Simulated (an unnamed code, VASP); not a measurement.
# Cross-check of SnSeS between VASP and the unnamed code, part 2 of 2

One calculation is typed for both programs; each brings its own data sets. How far apart do they land? Of the first pair: The structure shown is the start of the unnamed-code relaxation below; VASP solves that cell, so the two are compared at the walk's first step.

VASP 6.6.1 and the unnamed code.

So far: Set-up; the unnamed code: relaxation, RPBE; VASP: single point, RPBE, start cell, pair 1.

### Step 3. VASP: single point, RPBE, start cell, pair 1 (continued)

Level of this step: RPBE; plane waves and PAW (Sn_d, Se, S) (VASP).

Numbers of over 12 decimals in the logs are rounded to 6 here.

OUTCAR, selected parts (step 3):

```text
ion  position               nearest neighbor table
   1  0.000  0.000  0.321-   3 2.58   3 2.58   2 2.58   2 2.58   3 2.58   2 2.58
   2  0.333  0.667  0.271-   1 2.58   1 2.58   1 2.58
   3  0.667  0.333  0.370-   1 2.58   1 2.58   1 2.58

  LATTYP: Found a hexagonal cell.
 ALAT       =     3.6752520000
 C/A-ratio  =     8.0793823117

 Subroutine GETGRP returns: Found  6 space group operations
 (whereof  6 operations were pure point group operations)

The static configuration has the point symmetry C_3v.

 Found      8 irreducible k-points:

   k-points           NKPTS =      8   k-points in BZ     NKDIM =      8   number of bands    NBANDS=     19

   dimension x,y,z NGX =    24 NGY =   24 NGZ =  196
   dimension x,y,z NGXF=    48 NGYF=   48 NGZF=  392

   ENCUT  =  400.0 eV  29.40 Ry    5.42 a.u.   5.99  5.99 48.42*2*pi/ulx,y,z

   NELECT =      26.0000    total number of electrons

 k-points in reciprocal lattice and weights: Automatic mesh
   0.00000000  0.00000000  0.00000000       0.020
   0.14285714  0.00000000  0.00000000       0.122
   0.28571429  0.00000000  0.00000000       0.122
   0.42857143  0.00000000  0.00000000       0.122
   0.14285714  0.14285714  0.00000000       0.122
   0.28571429  0.14285714  0.00000000       0.245
   0.42857143  0.14285714  0.00000000       0.122
   0.28571429  0.28571429  0.00000000       0.122

 dipolmoment           0.000000      0.000000      0.043751 electrons x Angstroem

 average (electrostatic) potential at core
       1-110.7807       2 -61.5086       3 -94.4881

 E-fermi :  -3.3118

 k-point     1 :       0.0000    0.0000    0.0000
  band No.  band energies     occupation
    ...
      9      -5.0522      2.00000
     10      -4.6477      2.00000
     11      -4.6477      2.00000
     12      -4.1801      2.00000
     13      -4.1801      2.00000
     14      -1.6149      0.00000
     15      -0.4394      0.00000
     16       1.1401      0.00000
     17       1.1401      0.00000
     18       1.4296      0.00000
    ...

 k-point     2 :       0.1429    0.0000    0.0000
  band No.  band energies     occupation
    ...
      9      -6.1104      2.00000
     10      -5.2328      2.00000
     11      -5.0625      2.00000
     12      -4.9387      2.00000
     13      -4.0780      2.00000
     14      -1.0490      0.00000
     15       0.3381      0.00000
     16       1.2042      0.00000
     17       1.6708      0.00000
     18       1.8538      0.00000
    ...

 k-point     3 :       0.2857    0.0000    0.0000
  band No.  band energies     occupation
    ...
      9      -7.7417      2.00000
     10      -6.1627      2.00000
     11      -6.0292      2.00000
     12      -4.7356      2.00000
     13      -4.2049      2.00000
     14      -1.7967      0.00000
     15       0.7709      0.00000
     16       1.8273      0.00000
     17       2.4243      0.00000
     18       2.7019      0.00000
    ...

  Total        4.5693183      4.5693194      3.9319488     -0.0000000     -0.0000000      0.0000000
  in kB       21.0761741     21.0761795     18.1362803     -0.0000000     -0.0000000      0.0000000
  external PRESSURE =      20.0962113 kB  Pullay stress =       0.0000000 kB

  energy-cutoff  :      400.00
  volume of cell :      347.35
      direct lattice vectors                 reciprocal lattice vectors
     3.675252000  0.000000000  0.000000000     0.272090186  0.157091322  0.000000000
    -1.837626000  3.182862000  0.000000000     0.000000000  0.314182644  0.000000000
     0.000000000  0.000000000 29.693766000     0.000000000  0.000000000  0.033677102

 POSITION                                       TOTAL-FORCE (eV/Angst)
 -----------------------------------------------------------------------------------
      0.00000      0.00000      9.52786        -0.000000      0.000000      1.696355
     -0.00000      2.12191      8.05442         0.000000     -0.000000     -2.192439
      1.83763      1.06095     11.00131        -0.000000      0.000000      0.496085
 -----------------------------------------------------------------------------------
    total drift:                               -0.000000      0.000001     -0.000519

  FREE ENERGIE OF THE ION-ELECTRON SYSTEM (eV)
  ---------------------------------------------------
  free  energy   TOTEN  =       -11.3042824473 eV

  energy  without entropy=      -11.3042823469  energy(sigma->0) =      -11.30428240

 vacuum level on the upper side and lower side of the slab         2.559         1.882

 total charge
# of ion       s       p       d       tot
------------------------------------------
    1        1.025   1.104  10.158  12.287
    2        1.477   2.416   0.036   3.929
    3        1.366   2.353   0.000   3.718
--------------------------------------------------
tot          3.868   5.872  10.194  19.934

[... 3 further parts left out ...]
```

### Step 4. Side by side

Known differences besides the potentials themselves: the unnamed code cuts the interaction across the vacuum, VASP repeats the sheet with a dipole correction (LDIPOL); the data sets hold 36 valence electrons in the unnamed code (on its default PAW (the set named soft_2) files) and 26 in VASP; the cutoff is 420 eV in the unnamed code and 400 eV in VASP; the unnamed code makes its cores anew for this functional, VASP keeps those of its PBE data sets. Total energies have different zeros and are not compared.

Forces (eV/Å; atoms numbered as in POSCAR):

| atom | unnamed code x, y, z | VASP x, y, z |
| --- | --- | --- |
| Sn1 | 0.000, 0.000, 1.669 | 0.000, 0.000, 1.696 |
| Se2 | 0.000, 0.000, -2.171 | 0.000, 0.000, -2.192 |
| S3 | 0.000, 0.000, 0.502 | 0.000, 0.000, 0.496 |

The forces differ by 12 meV/Å r.m.s., which is 1.2 % of the r.m.s. force of 0.939 eV/Å (both taken over all components). Where the cell holds vacuum, a pressure given here is an average over it and none of the material.

### Step 5. The unnamed code: relaxation, RPBE

This run makes the geometry at which the two programs are then compared.

The structure compared here is the end of the unnamed-code relaxation.

This is the run of step 2 again, met here at its other cell.

### Step 6. VASP: single point, RPBE, relaxed cell, pair 2

The same cell, functional, mesh and smearing now go to VASP, with its own data sets.

INCAR

```
SYSTEM = SnSeS
PREC = Accurate
ENCUT = 400
EDIFF = 1E-06
NELM = 120
ISMEAR = -1
SIGMA = 0.05
LREAL = .FALSE.
ALGO = Normal
GGA = RP
NBANDS = 19
LORBIT = 11
LWAVE = .FALSE.
LCHARG = .FALSE.
ISIF = 2
LDIPOL = .TRUE.
IDIPOL = 3
DIPOL = 0.5 0.5 0.321
LVHAR = .TRUE.
LASPH = .TRUE.
GGA_COMPAT = .FALSE.
EFERMI = MIDGAP
NELMDL = -8
```

POSCAR

```
SnSeS
1.0
    3.8274717369      0.0000000000      0.0000000000
   -1.9137358685      3.3146877564      0.0000000000
    0.0000000000      0.0000000000     29.6937659311
Sn Se S
1 1 1
Direct
    0.0000000000      0.0000000000      0.3226434266
    0.3333333333      0.6666666667      0.2681741945
    0.6666666667      0.3333333333      0.3717949376
```

KPOINTS

```
Automatic mesh
0
Gamma
7 7 1
0 0 0
```

Potentials, in the order of the species: Sn_d, Se and S (PBE family, release 64).

On the command line:

```
mpirun -np 1 vasp_std
```

The log of the run:

```text
[banner, memory and clock lines left out]
running    1 mpi-ranks, on    1 nodes
[...]
[... a notice as in an earlier step ...]

 LDA part: xc-table for (Slater+PW92), standard interpolation
 POSCAR, INCAR and KPOINTS ok, starting setup
[...]
entering main loop
       N       E                     dE             d eps       ncg     rms          rms(c)
DAV:   1     0.163679531576E+03    0.16368E+03   -0.93637E+03   368   0.834E+02
DAV:   2     0.836209441620E+01   -0.15532E+03   -0.15085E+03   404   0.209E+02
DAV:   3    -0.115147099725E+02   -0.19877E+02   -0.19819E+02   380   0.852E+01
DAV:   4    -0.120030213440E+02   -0.48831E+00   -0.48756E+00   424   0.170E+01
[...]
DAV:  22    -0.116192286179E+02   -0.23394E-05   -0.68457E-08   346   0.120E-03    0.163E-03
DAV:  23    -0.116192309110E+02   -0.22930E-05   -0.39641E-08   302   0.105E-03    0.296E-04
DAV:  24    -0.116192318810E+02   -0.97003E-06   -0.10595E-08   314   0.466E-04
   1 F= -.11619232E+02 E0= -.11619230E+02  d E =-.357387E-05
```

OUTCAR, selected parts (step 6):

```text
  Total       -0.0523828     -0.0523828     -0.0400884      0.0000000      0.0000000      0.0000000
  in kB       -0.2227818     -0.2227818     -0.1704941      0.0000000      0.0000000      0.0000000
  external PRESSURE =      -0.2053526 kB  Pullay stress =       0.0000000 kB

 POSITION                                       TOTAL-FORCE (eV/Angst)
 -----------------------------------------------------------------------------------
      0.00000      0.00000      9.58050        -0.000000     -0.000000      0.008695
     -0.00000      2.20979      7.96310         0.000000      0.000000     -0.001519
      1.91374      1.10490     11.03999         0.000000     -0.000000     -0.007176
 -----------------------------------------------------------------------------------
    total drift:                               -0.000000     -0.000000      0.000112

  FREE ENERGIE OF THE ION-ELECTRON SYSTEM (eV)
  ---------------------------------------------------
  free  energy   TOTEN  =       -11.6192318810 eV

  energy  without entropy=      -11.6192283071  energy(sigma->0) =      -11.61923009

[... 1 part as in an earlier step ...]

[... 2 further parts left out ...]
[key lines of the parts left out:]
E-fermi :  -3.6144
```

### Step 7. Differences

What differs besides the data sets and the points named for the pairs above, as far as they apply: the data sets hold 36 valence electrons in the unnamed code (on its default PAW (the set named soft_2) files) and 26 in VASP. Total energies have different zeros and are not compared.

Compared:

| quantity | unnamed code | VASP | difference |
| --- | --- | --- | --- |
| gap on the k mesh (eV) | 1.138 | 1.132 | +0.005 |

The largest component of a force difference here is 9 meV/Å. A gap on the mesh is an upper bound, since the band edges may lie between its points. Where the cell holds vacuum, a pressure given here is an average over it and none of the material.

### Step 8. Outcome

| Property | Result |
| --- | --- |
| r.m.s. force difference (single point, RPBE, start cell, pair 1) | 1.2 % of the r.m.s. force |
| difference in gap on the k mesh (single point, RPBE, relaxed cell, pair 2) | 0.0052 eV |

**Reading.** The r.m.s. force difference is 1.2 % of the r.m.s. force (single point, RPBE, start cell, pair 1), within the 3 % picked in this series as the mark of a large difference. The data sets hold unlike numbers of valence electrons (36 in the unnamed code and 26 in VASP), so part of the differences may come from the potentials. Such differences can come from data sets, numerical settings and the points named under the comparisons, not from the functional's error against experiment.

[Lines on the potential files, build, host, timing and source positions are cut from VASP's logs without a mark.]

[Logs are printed without paths, hosts, clocks, repeated set-up lines and the standing remarks that a program may print on its own settings, such as how far it seeks lower states.]

[Hosts, paths, dates, database ids (printed as entryN), source tags and the programs' standing remarks are cut or masked in the printed files.]

[VASP runs that did not converge can be left out without a line of their own.]
